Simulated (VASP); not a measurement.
# K2TiF6 (P-3m1): formation energy of a point defect, part 6 of 7

Aim: the formation energy and local structure of a point defect in K2TiF6 (P-3m1). The start is a computed cell from the Materials Project.

VASP 6.6.1, plane waves and PAW; the level of theory is named at each step.

So far. Step 5 (Reference K): The start already met the threshold, so nothing moved. Step 5 (Reference K): Energy at zero smearing: -1.11341 eV.

**9. Going on with the relaxation**

Level of this step: PBEsol, no spin polarisation; plane waves and PAW (K_pv, Ti, F) (VASP).

This cell carries charge -1, set by NELECT and balanced by a uniform background.

Input file INCAR:

```
SYSTEM = K13Ti5F36
PREC = Normal
ENCUT = 400
EDIFF = 1E-05
NELM = 120
ISMEAR = 0
SIGMA = 0.05
LREAL = Auto
ALGO = Fast
GGA = PS
NELECT = 364
LORBIT = 11
LWAVE = True
LCHARG = .FALSE.
NCORE = 4
IBRION = 2
NSW = 50
ISIF = 2
EDIFFG = -0.03
POTIM = 0.25
MAXMIX = 40
ISYM = 0
```

Input file POSCAR:

```
K13Ti5F36
1.0
    8.6266087546      4.9805748478      0.0000000000
   -8.6266087547      4.9805748478      0.0000000000
    0.0000000000      0.0000000000      9.3061809986
K Ti F
13 5 36
Direct
    0.0018997334      0.6666616522      0.3511500134
    0.3334478842      0.3354391679      0.3511618119
    0.6644675261      0.9977451849      0.3513869141
    0.0008107064      0.3341453610      0.1508657202
    0.3333608794      0.9991658755      0.1508433641
    0.6657428940      0.6666850656      0.1509678407
    0.0007987576      0.6666773434      0.8491581723
    0.3333567562      0.3341379563      0.8491525096
    0.6656816007      0.9990706721      0.8489458826
    0.0017745164      0.3351045639      0.6488721471
    0.3335450368      0.9980196340      0.6488468889
    0.6645972057      0.6668080895      0.6487410522
    0.3600574583      0.6795518362      0.5136289681
    0.9998433541      0.9999373725      0.9999662262
    0.3338197688      0.6670584593      0.0000934049
    0.6665793976      0.3332236569      0.9999469671
    0.9996839759      0.9998711728      0.5001115459
    0.6665617888      0.3330652026      0.5001922849
    0.1570366695      0.0002123435      0.3868616827
    0.5183141617      0.6683693612      0.3664847229
    0.8234466546      0.3331282364      0.3868740574
    0.9998205839      0.1568126181      0.3868812422
    0.3324865832      0.8556587614      0.3661265480
    0.6669506240      0.4902550060      0.3869335946
    0.1348760211      0.4690471449      0.3622962618
    0.5096598706      0.1765931386      0.3868633479
    0.8434312575      0.8431294021      0.3869570822
    0.1570323225      0.1569715962      0.1127278192
    0.4906187302      0.8240327037      0.1121702467
    0.8236162588      0.4903368097      0.1127071085
    0.1758221764      0.6666376569      0.1123460181
    0.5096704474      0.3332419612      0.1126940744
    0.8431350422      0.0000914736      0.1126856550
    0.9999741962      0.8429923906      0.1127155803
    0.3331874707      0.5091586163      0.1122308142
    0.6667491536      0.1764644646      0.1126977837
    0.1570063480      0.0000560831      0.8873091961
    0.4906590676      0.6665732138      0.8877175089
    0.8236169680      0.3333035001      0.8873124074
    0.9999837318      0.1569786035      0.8873000539
    0.3331180371      0.8238953540      0.8878581510
    0.6667499807      0.4903274695      0.8872980000
    0.1758159032      0.5091564747      0.8875779282
    0.5097092916      0.1764997066      0.8873668721
    0.8431159186      0.8430124812      0.8873122097
    0.1569402318      0.1567187301      0.6130775109
    0.5153725683      0.8576579153      0.6303075654
    0.8233787509      0.4903172908      0.6130995516
    0.1341008386      0.6654840533      0.6336778290
    0.5097499253      0.3330668104      0.6130686088
    0.8435352560      0.0002936132      0.6129990368
    0.9997869071      0.8430312672      0.6130901773
    0.3344192678      0.4730874051      0.6320446530
    0.6670922929      0.1770965066      0.6129403161
```

Input file KPOINTS:

```
Automatic mesh
0
Gamma
2 2 1
0 0 0
```

PAW data sets: K_pv, Ti and F (PBE family, release 64).

Launch:

```console
> mpirun -np 4 vasp_std
```

Log:

```text
[... set-up lines as in an earlier step ...]
 entering main loop
       N       E                     dE             d eps       ncg     rms          rms(c)
DAV:   1     0.402993379274E+04    0.40299E+04   -0.14706E+05  1760   0.135E+03
DAV:   2     0.335855126706E+03   -0.36941E+04   -0.35017E+04  1984   0.408E+02
DAV:   3    -0.312067395927E+03   -0.64792E+03   -0.64240E+03  1912   0.178E+02
DAV:   4    -0.335541499449E+03   -0.23474E+02   -0.23313E+02  1976   0.367E+01
DAV:   5    -0.336124509326E+03   -0.58301E+00   -0.58213E+00  2080   0.639E+00BRMIX: very serious problems
 the old and the new charge density differ
 old charge density:   363.00000 new  364.00004
    0.753E+01
RMM:   6    -0.289006808521E+03    0.47118E+02   -0.17115E+02  1752   0.258E+01    0.256E+01
RMM:   7    -0.292256737575E+03   -0.32499E+01   -0.40867E+01  1823   0.114E+01    0.264E+01
RMM:   8    -0.291108086920E+03    0.11487E+01   -0.92384E+00  1774   0.556E+00    0.197E+01
RMM:   9    -0.288542816287E+03    0.25653E+01   -0.54572E+00  1759   0.433E+00    0.190E+01
RMM:  10    -0.289215226376E+03   -0.67241E+00   -0.31851E+00  1868   0.290E+00    0.200E+01
RMM:  11    -0.290054961873E+03   -0.83974E+00   -0.42986E+00  1909   0.343E+00    0.157E+01
RMM:  12    -0.287798202496E+03    0.22568E+01   -0.25837E+00  1947   0.280E+00    0.153E+01
RMM:  13    -0.287308836183E+03    0.48937E+00   -0.15402E-01  1776   0.949E-01    0.108E+01
RMM:  14    -0.287475068903E+03   -0.16623E+00   -0.24495E-01  1850   0.720E-01    0.136E+01
RMM:  15    -0.287124172939E+03    0.35090E+00   -0.31031E-01  2072   0.102E+00    0.997E+00
RMM:  16    -0.287363962593E+03   -0.23979E+00   -0.70153E-01  2313   0.130E+00    0.103E+01
RMM:  17    -0.287242526330E+03    0.12144E+00   -0.42101E-02  1868   0.592E-01    0.107E+01
RMM:  18    -0.287347136982E+03   -0.10461E+00   -0.30667E-02  1853   0.364E-01    0.146E+01
RMM:  19    -0.287209518317E+03    0.13762E+00   -0.22668E-02  1860   0.448E-01    0.141E+01
RMM:  20    -0.286839590782E+03    0.36993E+00   -0.25636E-02  1957   0.297E-01    0.117E+01
RMM:  21    -0.286546855964E+03    0.29273E+00   -0.97866E-02  2253   0.402E-01    0.452E+00
RMM:  22    -0.286646796068E+03   -0.99940E-01   -0.15243E-02  1912   0.378E-01    0.355E+00
RMM:  23    -0.286753599605E+03   -0.10680E+00   -0.27377E-02  2045   0.260E-01    0.715E+00
RMM:  24    -0.286720224656E+03    0.33375E-01   -0.12223E-02  2022   0.245E-01    0.608E+00
RMM:  25    -0.286684383806E+03    0.35841E-01   -0.11485E-02  1988   0.294E-01    0.624E+00
RMM:  26    -0.286696975242E+03   -0.12591E-01   -0.11536E-02  2042   0.244E-01    0.462E+00
RMM:  27    -0.286710816583E+03   -0.13841E-01   -0.38994E-03  1864   0.192E-01    0.471E+00
RMM:  28    -0.286795464030E+03   -0.84647E-01   -0.11687E-02  2218   0.154E-01    0.963E+00
RMM:  29    -0.286751686591E+03    0.43777E-01   -0.10269E-02  2087   0.382E-01    0.926E+00
RMM:  30    -0.286704721866E+03    0.46965E-01   -0.96377E-04  1796   0.936E-02    0.713E+00
RMM:  31    -0.286748197199E+03   -0.43475E-01   -0.63413E-03  2297   0.153E-01    0.670E+00
RMM:  32    -0.286769307580E+03   -0.21110E-01   -0.25406E-03  1942   0.178E-01    0.677E+00
RMM:  33    -0.286716589006E+03    0.52719E-01   -0.25100E-03  2002   0.865E-02    0.667E+00
RMM:  34    -0.286708274218E+03    0.83148E-02   -0.33262E-03  2175   0.166E-01    0.691E+00
RMM:  35    -0.286661468867E+03    0.46805E-01   -0.16253E-03  1944   0.892E-02    0.531E+00
[...]
RMM:  47    -0.286635003502E+03   -0.25904E-02   -0.38592E-04  1784   0.539E-02    0.178E+00
RMM:  48    -0.286634727839E+03    0.27566E-03   -0.82355E-05  1328   0.328E-02    0.174E+00
RMM:  49    -0.286632991620E+03    0.17362E-02   -0.41181E-04  1665   0.306E-02    0.115E+00
RMM:  50    -0.286634044575E+03   -0.10530E-02   -0.35582E-04  1750   0.608E-02    0.103E+00
RMM:  51    -0.286633662596E+03    0.38198E-03   -0.10760E-04  1296   0.264E-02    0.711E-01
RMM:  52    -0.286634395496E+03   -0.73290E-03   -0.51788E-05  1149   0.203E-02    0.531E-01
RMM:  53    -0.286634443490E+03   -0.47994E-04   -0.76397E-05  1234   0.213E-02    0.217E-01
RMM:  54    -0.286634893889E+03   -0.45040E-03   -0.39212E-05  1109   0.177E-02    0.252E-01
RMM:  55    -0.286634942323E+03   -0.48434E-04   -0.22631E-05  1044   0.136E-02    0.276E-01
RMM:  56    -0.286634880067E+03    0.62256E-04   -0.50641E-05  1107   0.160E-02    0.275E-01
RMM:  57    -0.286634963018E+03   -0.82951E-04   -0.19044E-05  1050   0.150E-02    0.260E-01
RMM:  58    -0.286634956842E+03    0.61756E-05   -0.17276E-05  1038   0.803E-03
   1 F= -.28663496E+03 E0= -.28659728E+03  d E =-.286635E+03
 curvature:   0.00 expect dE= 0.000E+00 dE for cont linesearch  0.000E+00
 trial: gam= 0.00000 g(F)=  0.126E+01 g(S)=  0.000E+00 ort = 0.000E+00 (trialstep = 0.100E+01)
 search vector abs. value=  0.126E+01
 bond charge predicted
       N       E                     dE             d eps       ncg     rms          rms(c)
DAV:   1    -0.287007003762E+03   -0.37204E+00   -0.14305E+02  1920   0.189E+01    0.501E+00
RMM:   2    -0.287736976318E+03   -0.72997E+00   -0.45408E+00  1744   0.295E+00    0.952E+00
RMM:   3    -0.287758721741E+03   -0.21745E-01   -0.46840E-01  1749   0.115E+00    0.143E+01
RMM:   4    -0.287738994775E+03    0.19727E-01   -0.92978E-02  1767   0.625E-01    0.143E+01
RMM:   5    -0.287410238499E+03    0.32876E+00   -0.72994E-02  1776   0.433E-01    0.995E+00
RMM:   6    -0.287461834466E+03   -0.51596E-01   -0.24925E-02  1775   0.436E-01    0.913E+00
RMM:   7    -0.287410859464E+03    0.50975E-01   -0.30924E-02  1894   0.372E-01    0.536E+00
RMM:   8    -0.287617696109E+03   -0.20684E+00   -0.58957E-02  2053   0.463E-01    0.906E+00
RMM:   9    -0.287470054500E+03    0.14764E+00   -0.20703E-02  1933   0.360E-01    0.600E+00
RMM:  10    -0.287475574547E+03   -0.55200E-02   -0.15469E-02  1921   0.295E-01    0.587E+00
RMM:  11    -0.287433856320E+03    0.41718E-01   -0.10952E-02  1958   0.286E-01    0.475E+00
RMM:  12    -0.287463295260E+03   -0.29439E-01   -0.37967E-03  1841   0.174E-01    0.499E+00
RMM:  13    -0.287443944299E+03    0.19351E-01   -0.44872E-03  1929   0.114E-01    0.480E+00
RMM:  14    -0.287415845602E+03    0.28099E-01   -0.11701E-02  2145   0.176E-01    0.393E+00
RMM:  15    -0.287422598547E+03   -0.67529E-02   -0.58888E-03  2054   0.153E-01    0.353E+00
RMM:  16    -0.287413097270E+03    0.95013E-02   -0.34377E-03  1975   0.208E-01    0.195E+00
RMM:  17    -0.287423629044E+03   -0.10532E-01   -0.79556E-04  1791   0.748E-02    0.300E+00
RMM:  18    -0.287413129974E+03    0.10499E-01   -0.16092E-03  1922   0.805E-02    0.237E+00
RMM:  19    -0.287416043312E+03   -0.29133E-02   -0.27859E-03  2198   0.119E-01    0.211E+00
RMM:  20    -0.287422715012E+03   -0.66717E-02   -0.16086E-03  2040   0.126E-01    0.132E+00
RMM:  21    -0.287424643739E+03   -0.19287E-02   -0.51811E-04  1741   0.443E-02    0.189E+00
RMM:  22    -0.287423737012E+03    0.90673E-03   -0.17236E-04  1574   0.398E-02    0.212E+00
RMM:  23    -0.287421490826E+03    0.22462E-02   -0.48128E-05  1214   0.243E-02    0.203E+00
RMM:  24    -0.287425734026E+03   -0.42432E-02   -0.24804E-04  1543   0.254E-02    0.289E+00
RMM:  25    -0.287418955939E+03    0.67781E-02   -0.15840E-04  1500   0.457E-02    0.286E+00
RMM:  26    -0.287417387356E+03    0.15686E-02   -0.24366E-05  1048   0.122E-02    0.283E+00
RMM:  27    -0.287412924955E+03    0.44624E-02   -0.47518E-04  1699   0.328E-02    0.184E+00
RMM:  28    -0.287419995084E+03   -0.70701E-02   -0.37631E-04  1785   0.549E-02    0.193E+00
RMM:  29    -0.287417753726E+03    0.22414E-02   -0.23978E-04  1591   0.299E-02    0.130E+00
RMM:  30    -0.287419895828E+03   -0.21421E-02   -0.16392E-04  1522   0.380E-02    0.131E+00
RMM:  31    -0.287419827028E+03    0.68800E-04   -0.18011E-05  1008   0.151E-02    0.130E+00
RMM:  32    -0.287419584758E+03    0.24227E-03   -0.15402E-05   958   0.713E-03    0.128E+00
RMM:  33    -0.287419020036E+03    0.56472E-03   -0.50673E-05  1080   0.113E-02    0.125E+00
RMM:  34    -0.287419252827E+03   -0.23279E-03   -0.35063E-05  1029   0.115E-02    0.134E+00
RMM:  35    -0.287417757019E+03    0.14958E-02   -0.15073E-04  1284   0.227E-02    0.112E+00
RMM:  36    -0.287417711545E+03    0.45474E-04   -0.11265E-04  1223   0.197E-02    0.886E-01
RMM:  37    -0.287418043887E+03   -0.33234E-03   -0.85597E-05  1202   0.201E-02    0.708E-01
RMM:  38    -0.287417994066E+03    0.49822E-04   -0.83330E-05  1159   0.161E-02    0.524E-01
RMM:  39    -0.287418042165E+03   -0.48099E-04   -0.15301E-04  1309   0.203E-02    0.293E-01
RMM:  40    -0.287418430047E+03   -0.38788E-03   -0.23640E-05  1028   0.151E-02    0.283E-01
RMM:  41    -0.287418383689E+03    0.46358E-04   -0.30166E-05  1020   0.105E-02    0.187E-01
RMM:  42    -0.287418458629E+03   -0.74941E-04   -0.11994E-05   952   0.832E-03    0.149E-01
RMM:  43    -0.287418478384E+03   -0.19755E-04   -0.58581E-06   863   0.734E-03    0.110E-01
RMM:  44    -0.287418478778E+03   -0.39339E-06   -0.80198E-06   864   0.572E-03
   2 F= -.28741848E+03 E0= -.28737713E+03  d E =-.783522E+00
[... from here on, the cycles between the ionic steps are left out ...]
   3 F= -.28754705E+03 E0= -.28750505E+03  d E =-.912090E+00
   4 F= -.28749474E+03 E0= -.28745277E+03  d E =-.859779E+00
   5 F= -.28757126E+03 E0= -.28752911E+03  d E =-.936304E+00
   6 F= -.28766498E+03 E0= -.28762309E+03  d E =-.937165E-01
   7 F= -.28771688E+03 E0= -.28767536E+03  d E =-.145615E+00
   8 F= -.28778081E+03 E0= -.28773952E+03  d E =-.639305E-01
   9 F= -.28789725E+03 E0= -.28785726E+03  d E =-.180369E+00
  10 F= -.28781608E+03 E0= -.28777930E+03  d E =-.992008E-01
  11 F= -.28791581E+03 E0= -.28787669E+03  d E =-.198930E+00
  12 F= -.28795752E+03 E0= -.28791904E+03  d E =-.417143E-01
  13 F= -.28797618E+03 E0= -.28793867E+03  d E =-.603718E-01
  14 F= -.28799609E+03 E0= -.28795891E+03  d E =-.199113E-01
  15 F= -.28800042E+03 E0= -.28796349E+03  d E =-.242394E-01
  16 F= -.28801159E+03 E0= -.28797484E+03  d E =-.111707E-01
  17 F= -.28801436E+03 E0= -.28797777E+03  d E =-.139405E-01
  18 F= -.28802310E+03 E0= -.28798658E+03  d E =-.873883E-02
  19 F= -.28802455E+03 E0= -.28798809E+03  d E =-.101962E-01
  20 F= -.28803169E+03 E0= -.28799521E+03  d E =-.713435E-02
  21 F= -.28803209E+03 E0= -.28799560E+03  d E =-.753332E-02
  22 F= -.28803540E+03 E0= -.28799886E+03  d E =-.331623E-02
  23 F= -.28803583E+03 E0= -.28799923E+03  d E =-.374510E-02
  24 F= -.28803833E+03 E0= -.28800163E+03  d E =-.249256E-02
  25 F= -.28803895E+03 E0= -.28800218E+03  d E =-.311488E-02
  26 F= -.28804051E+03 E0= -.28800369E+03  d E =-.156401E-02
  27 F= -.28804072E+03 E0= -.28800387E+03  d E =-.177647E-02
  28 F= -.28804170E+03 E0= -.28800483E+03  d E =-.979289E-03
  29 F= -.28804173E+03 E0= -.28800486E+03  d E =-.100956E-02
  30 F= -.28804241E+03 E0= -.28800554E+03  d E =-.673080E-03
  31 F= -.28804247E+03 E0= -.28800561E+03  d E =-.741359E-03
  32 F= -.28804304E+03 E0= -.28800618E+03  d E =-.565369E-03
  33 F= -.28804313E+03 E0= -.28800631E+03  d E =-.658630E-03
  34 F= -.28804342E+03 E0= -.28800662E+03  d E =-.282498E-03
 trial-energy change:   -0.000282  1 .order   -0.000265   -0.000351   -0.000179
 step:   1.7082(harm=  1.7082)  dis= 0.00268  next Energy=  -288.043491 (dE=-0.358E-03)
 bond charge predicted
       N       E                     dE             d eps       ncg     rms          rms(c)
DAV:   1    -0.288043337084E+03    0.78549E-04   -0.13703E-01  1744   0.860E-01    0.102E-01
RMM:   2    -0.288043508997E+03   -0.17191E-03   -0.22022E-03  1744   0.114E-01    0.155E-02
RMM:   3    -0.288043526547E+03   -0.17550E-04   -0.19137E-04  1713   0.380E-02    0.856E-03
RMM:   4    -0.288043529078E+03   -0.25308E-05   -0.33388E-05  1135   0.135E-02
  35 F= -.28804353E+03 E0= -.28800675E+03  d E =-.395657E-03
 curvature:  -3.91 expect dE=-0.443E-03 dE for cont linesearch -0.590E-08
 trial: gam=-0.00099 g(F)=  0.113E-03 g(S)=  0.000E+00 ort = 0.170E-05 (trialstep = 0.101E+01)
 search vector abs. value=  0.113E-03
 reached required accuracy - stopping structural energy minimisation
 writing wavefunctions
```

Elapsed: 38 min, on 4 MPI ranks of AMD EPYC 7R43, shared host; peak memory 0.9 GiB.

OUTCAR, selected parts (step 9):

```text
NELECT = 364

 ion  position               nearest neighbor table
   1  0.002  0.667  0.351-  31 2.82  34 2.84  30 2.84  23 2.86  25 2.87  21 2.90  19 2.90  27 2.91
                            24 2.91  49 2.94  52 3.01  48 3.01  17 3.61  18 3.61   4 3.80   5 3.80
   2  0.333  0.335  0.351-  35 2.82  32 2.84  28 2.84  20 2.88  25 2.89  24 2.90  22 2.90  26 2.91
                            19 2.91  53 2.95  50 3.01  46 3.01  18 3.61  17 3.61  13 3.63   6 3.79
   3  0.664  0.998  0.351-  29 2.82  33 2.84  36 2.84  20 2.85  23 2.88  27 2.90  26 2.90  22 2.91
                            21 2.91  47 2.97  51 3.01  54 3.01  13 3.45  17 3.60  18 3.61   6 3.79
   4  0.001  0.334  0.151-  25 2.38  22 2.82  21 2.82  35 2.89  31 2.89  30 2.90  28 2.90  33 2.91
                            36 2.91  43 3.01  40 3.02  39 3.02  15 3.60  14 3.61  16 3.61   1 3.80
   5  0.333  0.999  0.151-  23 2.46  19 2.82  26 2.82  29 2.89  31 2.89  34 2.90  36 2.90  32 2.91
                            28 2.91  41 3.01  44 3.02  37 3.02  15 3.60  16 3.61  14 3.61   3 3.80
   6  0.666  0.667  0.151-  20 2.49  24 2.82  27 2.82  29 2.89  35 2.89  33 2.90  32 2.90  30 2.91
                            34 2.91  38 3.01  45 3.02  42 3.02  15 3.59  14 3.61  16 3.61   2 3.79
   7  0.001  0.667  0.849-  49 2.41  52 2.82  48 2.82  41 2.89  43 2.89  39 2.90  37 2.90  45 2.90
                            42 2.90  31 3.01  34 3.02  30 3.02  15 3.60  14 3.61  16 3.61  11 3.80
   8  0.333  0.334  0.849-  53 2.45  46 2.82  50 2.82  38 2.89  43 2.89  40 2.90  42 2.90  44 2.90
                            37 2.91  35 3.01  32 3.02  28 3.02  15 3.60  16 3.61  14 3.61  12 3.80
   9  0.666  0.999  0.849-  47 2.50  51 2.82  54 2.82  38 2.89  41 2.89  44 2.90  45 2.90  39 2.91
                            40 2.91  29 3.01  36 3.02  33 3.02  15 3.59  16 3.61  14 3.61  11 3.79
  10  0.002  0.335  0.649-  43 2.82  40 2.84  39 2.84  49 2.87  53 2.89  46 2.90  48 2.90  54 2.91
                            51 2.91  25 2.98  22 3.01  21 3.01  18 3.61  17 3.61  13 3.72   7 3.80
  11  0.334  0.998  0.649-  47 2.79  41 2.82  44 2.84  37 2.84  49 2.89  54 2.90  52 2.90  50 2.91
                            46 2.91  23 2.99  26 3.01  19 3.01  13 3.54  18 3.60  17 3.61   9 3.79
  12  0.665  0.667  0.649-  38 2.82  45 2.84  42 2.84  53 2.87  51 2.90  50 2.90  52 2.91  48 2.91
                            47 2.95  20 3.01  27 3.01  24 3.01  13 3.34  17 3.60  18 3.61   9 3.79
  13  0.360  0.680  0.514-  47 1.99  20 2.13  53 2.23  23 2.35  49 2.45  25 2.59  12 3.34   3 3.45
[...]
53  0.334  0.473  0.632-  13 2.23   8 2.45  12 2.87  10 2.89   2 2.95
  54  0.667  0.177  0.613-  18 1.88   9 2.82  11 2.90  10 2.91   3 3.01

   k-points           NKPTS =      4   k-points in BZ     NKDIM =      4   number of bands    NBANDS=    218

 E-fermi :  -3.8820

 k-point     1 :       0.0000    0.0000    0.0000
  band No.  band energies     occupation
    ...
    179      -3.9592      1.97097
    180      -3.9147      1.64445
    181      -3.9050      1.48434
    182      -3.9046      1.47762
    183      -3.9029      1.44618
    184      -0.0103      0.00000
    185       0.0018      0.00000
    186       0.0020      0.00000
    187       0.0414      0.00000
    188       0.0418      0.00000
    ...

  Total      -28.5959128    -28.9845520    -34.0640569      0.0016457      0.0002811     -0.0016524
  in kB      -57.2919340    -58.0705729    -68.2473650      0.0032971      0.0005633     -0.0033106
  external PRESSURE =     -61.2032906 kB  Pullay stress =       0.0000000 kB

 POSITION                                       TOTAL-FORCE (eV/Angst)
 -----------------------------------------------------------------------------------
     -5.65908      3.37297      3.34090         0.000030     -0.001037     -0.002870
     -0.09092      3.37263      3.34139        -0.000832      0.000063     -0.000917
     -2.88031      8.19570      3.34350        -0.000006     -0.001218     -0.004682
      5.75155      6.57868      1.32221        -0.000412     -0.004317     -0.009956
      2.82106      1.69311      1.31795         0.002439     -0.001095     -0.001321
      0.05205      6.67231      1.32052        -0.002805     -0.000413      0.000043
      2.81609      8.26642      7.99963        -0.002275     -0.001340      0.003799
      0.05962      3.28682      8.00163        -0.000221     -0.001135     -0.000670
      5.75009      3.39066      8.00269         0.000595     -0.001336     -0.002800
     -2.87202      1.74928      5.95721         0.000157      0.004082      0.003844
     -5.67936      6.59167      5.95462         0.004848     -0.000242      0.004596
     -0.08075      6.59694      5.95768        -0.003983     -0.003345      0.005679
     -2.87760      4.97969      4.70152         0.027187     -0.004049      0.005445
     -8.62434      4.98186      0.00316        -0.009821     -0.008089      0.002423
     -2.87706      4.97965      9.29632         0.001575      0.003189      0.005356
      2.87398      4.98246      0.00318         0.011764      0.005627      0.012200
     -0.00068      9.95533      4.65083         0.003979      0.015734      0.004376
      2.87457      4.98277      4.65051         0.006897      0.021022      0.011881
      1.30891      0.81655      3.58360        -0.002588     -0.000285     -0.004417
     -1.07703      6.03904      3.49287        -0.000556      0.002227      0.000655
      4.22891      5.71749      3.57630        -0.006456     -0.000187      0.006113
      7.26135      5.69906      3.58197         0.003544     -0.008906      0.003479
     -4.68187      6.01460      3.48192        -0.015065      0.006597     -0.004577
      1.55703      5.78523      3.58030        -0.004071     -0.001976     -0.005273
[...]
-----------------------------------------------------------------------------------
    total drift:                               -0.004340     -0.004257      0.005959

  FREE ENERGIE OF THE ION-ELECTRON SYSTEM (eV)
  ---------------------------------------------------
  free  energy   TOTEN  =      -288.0435290777 eV

  energy  without entropy=     -287.9699807501  energy(sigma->0) =     -288.00675491

[... 4 parts as in an earlier step ...]

[... 7 further parts left out ...]
```

(Part 6 of 7 ends here.)

[Lines on the potential files, build, host, timing and source positions are cut from VASP's logs without a mark.]

[Logs are printed without paths, hosts, clocks, repeated set-up lines and the standing remarks that a program may print on its own settings, such as how far it seeks lower states.]

[Hosts, paths, dates, database ids (printed as entryN), source tags and the programs' standing remarks are cut or masked in the printed files.]

[In band tables of VASP the shares of atoms and orbitals are scaled to a sum of 1 inside the atoms' spheres.]

[Runs that stopped without an error message from VASP are left out.]
